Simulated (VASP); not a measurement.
## VASP 6.6.1 run: RbCaH$_{3}$

INCAR

```
GGA = PE
ISIF = 2
LCHARG = .FALSE.
ISMEAR = -1
IBRION = -1
LWAVE = .FALSE.
ENCUT = 520
EDIFF = 1E-8
LREAL = .FALSE.
SIGMA = 0.02
NELM = 120
NSW = 0
LASPH = .TRUE.
NBANDS = 19
PREC = Accurate
```

KPOINTS

```
KPOINTS created by Atomic Simulation Environment
0
Gamma
6 6 6
0 0 0
```

POSCAR

```
Rb Ca H
 1.0000000000000000
     4.5165193057398323   -0.0000000000000000    0.0000000000000000
    -0.0000000000000000    4.5165193057398323   -0.0000000000000000
     0.0000000000000000   -0.0000000000000000    4.5165193057398323
 Rb  Ca  H
   1   1   3
Cartesian
 -0.0000000000000000 -0.0000000000000000  0.0000000000000000
  2.2582596528699161  2.2582596528699161  2.2582596528699161
  0.0000000000000000  2.2582596528699161  2.2582596528699161
  2.2582596528699161 -0.0000000000000000  2.2582596528699161
  2.2582596528699161  2.2582596528699161  0.0000000000000000
```

The recommended PBE PAW datasets give the neutral cell 22 valence electrons.

Command

```
mpirun -np 1 vasp_std
```

Problem. How does this run end, and what does it give?

Solution. It converged. Results: gap between bands v and c on the k mesh 3.26 eV; least direct gap on the k mesh 3.26 eV; pressure 0.4 GPa. Band v is the last that the valence electrons fill when counted band by band, and c is the next.

OSZICAR

```
N       E                     dE             d eps       ncg     rms          rms(c)
DAV:   1     0.145281369775E+03    0.14528E+03   -0.10332E+04   760   0.104E+03
DAV:   2    -0.701199073964E+01   -0.15229E+03   -0.14843E+03   879   0.260E+02
DAV:   3    -0.162279954914E+02   -0.92160E+01   -0.91854E+01  1391   0.547E+01
DAV:   4    -0.164787930199E+02   -0.25080E+00   -0.25054E+00   985   0.750E+00
DAV:   5    -0.164911766205E+02   -0.12384E-01   -0.12382E-01  1197   0.104E+00    0.688E+00
DAV:   6    -0.152888363566E+02    0.12023E+01   -0.10187E+00   844   0.381E+00    0.365E+00
DAV:   7    -0.149165783875E+02    0.37226E+00   -0.13896E+00   885   0.424E+00    0.121E+00
DAV:   8    -0.149330772640E+02   -0.16499E-01   -0.12814E-01  1010   0.174E+00    0.317E-01
DAV:   9    -0.149294740167E+02    0.36032E-02   -0.88383E-03   948   0.448E-01    0.857E-02
DAV:  10    -0.149294714396E+02    0.25772E-05   -0.21957E-03  1040   0.252E-01    0.448E-02
DAV:  11    -0.149294749088E+02   -0.34693E-05   -0.14093E-04  1038   0.589E-02    0.249E-02
DAV:  12    -0.149294883436E+02   -0.13435E-04   -0.66284E-05  1146   0.587E-02    0.184E-02
DAV:  13    -0.149294856689E+02    0.26746E-05   -0.70633E-06  1103   0.192E-02    0.658E-03
DAV:  14    -0.149294845864E+02    0.10825E-05   -0.15213E-06  1104   0.886E-03    0.447E-04
DAV:  15    -0.149294844978E+02    0.88641E-07   -0.15064E-07  1080   0.214E-03    0.109E-03
DAV:  16    -0.149294846754E+02   -0.17759E-06   -0.32861E-08   941   0.142E-03    0.142E-04
DAV:  17    -0.149294846501E+02    0.25262E-07   -0.20470E-09   482   0.326E-04    0.378E-05
DAV:  18    -0.149294846549E+02   -0.48331E-08   -0.51538E-10   479   0.143E-04
   1 F= -.14929485E+02 E0= -.14929485E+02  d E =-.207376E-11
```

On sound settings PBE gives a gap of 3.26 eV on its mesh and a pressure of 0.4 GPa for the intended cell.

Run time: the VASP run behind this (5 atoms in its input) took 34 s of wall time on one MPI rank of Intel Xeon Platinum 8488C. The host was shared with other jobs, which can slow a run.
